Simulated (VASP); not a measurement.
# Ca2AsI (R-3m) in VASP: single point with r2SCAN

Aim: the single point of Ca2AsI with r2SCAN.

Program: VASP 6.6.1. These are calculated values, not measurements. Logs are shortened: lines on timing, memory, paths and dates and some standing lists are left out, and cuts for length are marked.

## 1. The cell of the first run

Symmetry: R-3m, No. 166, trigonal system. Conventional cell: a = 4.397 Å, b = 4.397 Å, c = 22.290 Å, α = 90.00°, β = 90.00°, γ = 120.00°. Ca (site symmetry 3m) has 3 As at 2.92 Å and 3 I at 3.41 Å and 3 Ca at 3.84 Å within 3.9 Å. As (site symmetry -3m) has 6 Ca at 2.92 Å within 3.8 Å. I (site symmetry -3m) has 6 Ca at 3.41 Å and 6 I at 4.40 Å and 6 As at 4.50 Å within 4.5 Å.

## 2. Single point, r2SCAN

POSCAR

```
Ca2AsI
1.0
    2.1984991988      1.2693041043      7.4300000000
   -2.1984991988      1.2693041043      7.4300000000
    0.0000000000     -2.5386082085      7.4300000000
Ca As I
2 1 1
Direct
    0.2313000000      0.2313000000      0.2313000000
    0.7687000000      0.7687000000      0.7687000000
    0.5000000000      0.5000000000      0.5000000000
    0.0000000000      0.0000000000      0.0000000000
```

INCAR.step1

```
ALGO = Normal
EDIFF = 1E-4
ENCUT = 520
GGA = PE
ISMEAR = 0
LASPH = T
LCHARG = F
LREAL = F
LWAVE = T
NBANDS = 24
NELM = 100
PREC = Accurate
SIGMA = 0.05
```

INCAR.step2

```
ALGO = Normal
EDIFF = 1E-6
ENCUT = 520
ISIF = 2
ISMEAR = 0
ISTART = 1
LASPH = T
LCHARG = F
LMIXTAU = T
LREAL = F
LWAVE = F
METAGGA = R2SCAN
NBANDS = 24
NELM = 100
PREC = Accurate
SIGMA = 0.05
```

KPOINTS

```
k-points
0
Gamma
  6 6 6
```

Potentials or basis: VASP PAW PBE potentials, release 64 (Ca_sv, As, I).

Started as:

```sh
$ cat potpaw_PBE.64/Ca_sv/POTCAR potpaw_PBE.64/As/POTCAR potpaw_PBE.64/I/POTCAR > POTCAR
$ cp INCAR.step1 INCAR
$ mpirun -np 1 vasp_std > vasp.out
$ cp INCAR.step2 INCAR
$ mpirun -np 1 vasp_std > vasp.out
```

OUTCAR:

```text
EDIFF = 1E-6
   ENCUT = 520
   ISIF = 2
   ISMEAR = 0
   ISTART = 1
   LASPH = T
   LREAL = F
   METAGGA = R2SCAN
   NELM = 100
   PREC = Accurate

 ion  position               nearest neighbor table
   1  0.231  0.231  0.231-   3 2.92   3 2.92   3 2.92
   2  0.769  0.769  0.769-   3 2.92   3 2.92   3 2.92
   3  0.500  0.500  0.500-   1 2.92   1 2.92   2 2.92   2 2.92   1 2.92   2 2.92
   4  0.000  0.000  0.000-

  LATTYP: Found a trigonal (rhomboedric) cell.
 ALAT       =     7.8517152035
 COS(alpha) =     0.8431972980

  Lattice vectors:

 A1 = (   2.1984991988,   1.2693041043,   7.4300000000)
 A2 = (  -2.1984991988,   1.2693041043,   7.4300000000)
 A3 = (   0.0000000000,  -2.5386082085,   7.4300000000)

Analysis of symmetry for initial positions (statically):
=====================================================================
 Subroutine PRICEL returns:
 Original cell was already a primitive cell.

 Routine SETGRP: Setting up the symmetry group for a
 trigonal (rhombohedral) supercell.

 Subroutine GETGRP returns: Found 12 space group operations
 (whereof 12 operations were pure point group operations)
 out of a pool of 12 trial point group operations.

The static configuration has the point symmetry D_3d.

Analysis of symmetry for dynamics (positions and initial velocities):
=====================================================================
 Subroutine PRICEL returns:
 Original cell was already a primitive cell.

 Routine SETGRP: Setting up the symmetry group for a
 trigonal (rhombohedral) supercell.

 Subroutine GETGRP returns: Found 12 space group operations
 (whereof 12 operations were pure point group operations)
 out of a pool of 12 trial point group operations.

The dynamic configuration has the point symmetry D_3d.

 Subroutine INISYM returns: Found 12 space group operations
 (whereof 12 operations are pure point group operations),
 and found     1 'primitive' translations

----------------------------------------------------------------------------------------

                                     Primitive cell

  volume of cell :     124.4033

  direct lattice vectors                    reciprocal lattice vectors
     2.198499199  1.269304104  7.430000000     0.227427875  0.131305545  0.044863167
    -2.198499199  1.269304104  7.430000000    -0.227427875  0.131305545  0.044863167
     0.000000000 -2.538608208  7.430000000     0.000000000 -0.262611089  0.044863167

  length of vectors
     7.851715203  7.851715203  7.851715203     0.266415630  0.266415630  0.266415630

  position of ions in fractional coordinates (direct lattice)
     0.231300000  0.231300000  0.231300000
     0.768700000  0.768700000  0.768700000
     0.500000000  0.500000000  0.500000000
     0.000000000  0.000000000  0.000000000

  ion indices of the primitive-cell ions
   primitive index   ion index
                 1           1
                 2           2
                 3           3
                 4           4

----------------------------------------------------------------------------------------

 KPOINTS: k-points

Automatic generation of k-mesh.
 Grid dimensions read from file:
 generate k-points for:    6    6    6

 Generating k-lattice:

  Cartesian coordinates                     Fractional coordinates (reciprocal lattice)
     0.037904646  0.021884257  0.007477195     0.166666667 -0.000000000  0.000000000
    -0.037904646  0.021884257  0.007477195    -0.000000000  0.166666667  0.000000000
     0.000000000 -0.043768515  0.007477195     0.000000000  0.000000000  0.166666667

  Length of vectors
     0.044402605  0.044402605  0.044402605

  Shift w.r.t. Gamma in fractional coordinates (k-lattice)
     0.000000000  0.000000000  0.000000000

 Subroutine IBZKPT returns following result:
 ===========================================

 Found     32 irreducible k-points:

 Following reciprocal coordinates:
            Coordinates               Weight
  0.000000  0.000000  0.000000      1.000000
  0.166667 -0.000000  0.000000      6.000000
  0.333333 -0.000000  0.000000      6.000000
  0.500000 -0.000000  0.000000      3.000000
  0.166667  0.166667  0.000000      6.000000
  0.333333  0.166667  0.000000     12.000000
[... 16 lines left out ...]
  0.500000  0.500000  0.166667      6.000000
 -0.333333  0.500000  0.166667     12.000000
 [... further k-points ...]
   k-points           NKPTS =     32   k-points in BZ     NKDIM =     32   number of bands    NBANDS=     24
   number of dos      NEDOS =    301   number of ions     NIONS =      4
   total plane-waves  NPLWV = 216000
   dimension x,y,z NGX =    60 NGY =   60 NGZ =   60
   dimension x,y,z NGXF=   120 NGYF=  120 NGZF=  120
   ions per type =               2   1   1
   NGX,Y,Z   is equivalent  to a cutoff of  12.70, 12.70, 12.70 a.u.
   NGXF,Y,Z  is equivalent  to a cutoff of  25.41, 25.41, 25.41 a.u.
 SYSTEM =  unknown system
   PREC   = accura    normal or accurate (medium, high low for compatibility)
   ISTART =      1    job   : 0-new  1-cont  2-samecut
   ICHARG =      0    charge: 1-file 2-atom 10-const
   ISPIN  =      1    spin polarized calculation?
   LNONCOLLINEAR =      F non collinear calculations
   LSORBIT =      F    spin-orbit coupling
   LASPH  =      T    aspherical Exc in radial PAW
   ENCUT  =  520.0 eV  38.22 Ry    6.18 a.u.  14.60 14.60 14.60*2*pi/ulx,y,z
   NELM   =    100;   NELMIN=  2; NELMDL=  0     # of ELM steps
   EDIFF  = 0.1E-05   stopping-criterion for ELM
   LREAL  =      F    real-space projection
   EDIFFG = 0.1E-04   stopping-criterion for IOM
   NSW    =      0    number of steps for IOM
   IBRION =     -1    ionic relax: 0-MD 1-quasi-New 2-CG
   NFREE  =      0    steps in history (QN), initial steepest desc. (CG)
   ISIF   =      2    stress and relaxation
   ISYM   =      2    0-nonsym 1-usesym 2-fastsym
   POTIM  = 0.5000    time-step for ionic-motion
   TEBEG  =    0.0;   TEEND  =   0.0 temperature during run
   PSTRESS=    0.0 pullay stress
   NELECT =      32.0000    total number of electrons
   NUPDOWN=      -1.0000    fix difference up-down
   EMIN   =  10.00;   EMAX   =-10.00  energy-range for DOS
   EFERMI =   0.00;   METHOD = LEGACY
   ISMEAR =     0;   SIGMA  =   0.05  broadening in eV -4-tet -1-fermi 0-gaus
   EFERMI_NEDOS =   21; number of points for ismear=-14 and -15
   IALGO  =     38    algorithm
   IMIX   =      4    mixing-type and parameters
     AMIX     =   0.40;   BMIX     =  1.00
     AMIX_MAG =   1.60;   BMIX_MAG =  1.00
  volume/ion in A,a.u.               =      31.10       209.88
  Fermi-wavevector in a.u.,A,eV,Ry     =   1.041152  1.967492 14.748681  1.083997
  Thomas-Fermi vector in A             =   2.175760
   LORBIT       =      0    0 simple, 1 ext, 2 COOP (PROOUT), +10 PAW based schemes
   METAGGA = R2SCAN    functional components
   LHFCALC =     F    Hartree Fock is set to
   AEXX    =    0.0000 exact exchange contribution
   IVDW    =     0    specifies the selected vdW correction
   LEPSILON=     F    determine dielectric tensor
   LRPA    =     F    only Hartree local field effects (RPA)
 non-spin polarized calculation
 Gauss-broadening in eV      SIGMA  =   0.05
  energy-cutoff  :      520.00
  volume of cell :      124.40
 maximum number of plane-waves:      3376
 NGX is ok and might be reduce to    60
   NGX = 29   NGY = 29   NGZ = 29

 number of electron      31.9999999 magnetization

 Free energy of the ion-electron system (eV)
  ---------------------------------------------------
  ext. energy  EPLUGINS =         0.00000000
  ---------------------------------------------------
  free energy    TOTEN  =       -59.89811922 eV

  energy without entropy =      -59.89811922  energy(sigma->0) =      -59.89811922

 E-fermi :   3.3937     XC(G=0):  -9.0367

 val. band max:        3.0761411948   @ k =   0.0000   0.0000   0.0000
 cond. band min:       4.9517383389   @ k =   0.5000   0.5000   0.0000
 fundamental gap:      1.8755971441
 Fermi energy:         3.3936616592

 k-point     1 :       0.0000    0.0000    0.0000
  band No.  band energies     occupation
      1     -39.0417      2.00000
      2     -39.0322      2.00000
      3     -19.2778      2.00000
      4     -19.1854      2.00000
      5     -19.1505      2.00000
      6     -19.1505      2.00000
[... 16 lines left out ...]
     23       7.4345      0.00000
     24       8.0747      0.00000

 k-point     2 :       0.1667   -0.0000    0.0000
  band No.  band energies     occupation
      1     -39.0406      2.00000
      2     -39.0322      2.00000
      3     -19.2711      2.00000
      4     -19.1933      2.00000
      5     -19.1578      2.00000
      6     -19.1558      2.00000
[... 16 lines left out ...]
     23       7.8101      0.00000
     24       8.3136      0.00000

 k-point     3 :       0.3333   -0.0000    0.0000
  band No.  band energies     occupation
      1     -39.0380      2.00000
      2     -39.0326      2.00000
      3     -19.2560      2.00000
      4     -19.2152      2.00000
      5     -19.1708      2.00000
      6     -19.1649      2.00000
[... 16 lines left out ...]
     23       8.3158      0.00000
     24       8.6281      0.00000
[... 514 lines left out ...]
 k-point    23 :       0.5000    0.5000    0.1667
  band No.  band energies     occupation
      1     -39.0380      2.00000
      2     -39.0326      2.00000
      3     -19.2551      2.00000
      4     -19.2208      2.00000
      5     -19.1692      2.00000
      6     -19.1658      2.00000
[... 16 lines left out ...]
     23       8.1703      0.00000
     24       8.4705      0.00000

 k-point    24 :      -0.3333    0.5000    0.1667
  band No.  band energies     occupation
      1     -39.0363      2.00000
      2     -39.0332      2.00000
      3     -19.2458      2.00000
      4     -19.2289      2.00000
      5     -19.1884      2.00000
      6     -19.1624      2.00000
[... 16 lines left out ...]
     23       8.3488      0.00000
     24       8.4842      0.00000

 [... further k-points ...]

------------------------ aborting loop because EDIFF is reached ----------------------------------------

  FORCE on cell =-STRESS in cart. coord.  units (eV):
  Direction    XX          YY          ZZ          XY          YZ          ZX
  --------------------------------------------------------------------------------------
  -------------------------------------------------------------------------------------
  Total       -0.0486300     -0.0486300      0.1255701     -0.0000000      0.0000000      0.0000000
  in kB       -0.6263002     -0.6263002      1.6172035     -0.0000000      0.0000000      0.0000000
  external PRESSURE =       0.1215343 kB  Pullay stress =       0.0000000 kB

 VOLUME and BASIS-vectors are now :
 -----------------------------------------------------------------------------
  energy-cutoff  :      520.00
  volume of cell :      124.40
      direct lattice vectors                 reciprocal lattice vectors
     2.198499199  1.269304104  7.430000000     0.227427875  0.131305545  0.044863167
    -2.198499199  1.269304104  7.430000000    -0.227427875  0.131305545  0.044863167
     0.000000000 -2.538608208  7.430000000     0.000000000 -0.262611089  0.044863167

 POSITION                                       TOTAL-FORCE (eV/Angst)
 -----------------------------------------------------------------------------------
      0.00000      0.00000      5.15568         0.000000      0.000000      0.001054
      0.00000      0.00000     17.13432         0.000000     -0.000000     -0.001054
      0.00000      0.00000     11.14500        -0.000000      0.000000     -0.000000
      0.00000      0.00000      0.00000         0.000000      0.000000     -0.000000
 -----------------------------------------------------------------------------------
    total drift:                                0.000000     -0.000000      0.000000

  FREE ENERGIE OF THE ION-ELECTRON SYSTEM (eV)
  ---------------------------------------------------
  free  energy   TOTEN  =       -59.8981192153 eV

  energy  without entropy=      -59.8981192153  energy(sigma->0) =      -59.89811922
```

It took 7.4 min on 1 thread of Intel Xeon 6975P-C (Granite Rapids), shared host; peak memory 0.6 GiB.

What came out:

```
Free energy            : -59.8981 eV
Pressure               : 0.0 GPa
Band gap on the k mesh : 1.88 eV (least direct gap 2.18 eV)
```

Caveat: the PAW data sets were made with another functional, which shifts forces and pressure a little; spin-orbit coupling is left out, which moves the levels of the heavy elements. r2SCAN opens gaps a little over a GGA but as a rule still falls short of measured ones.
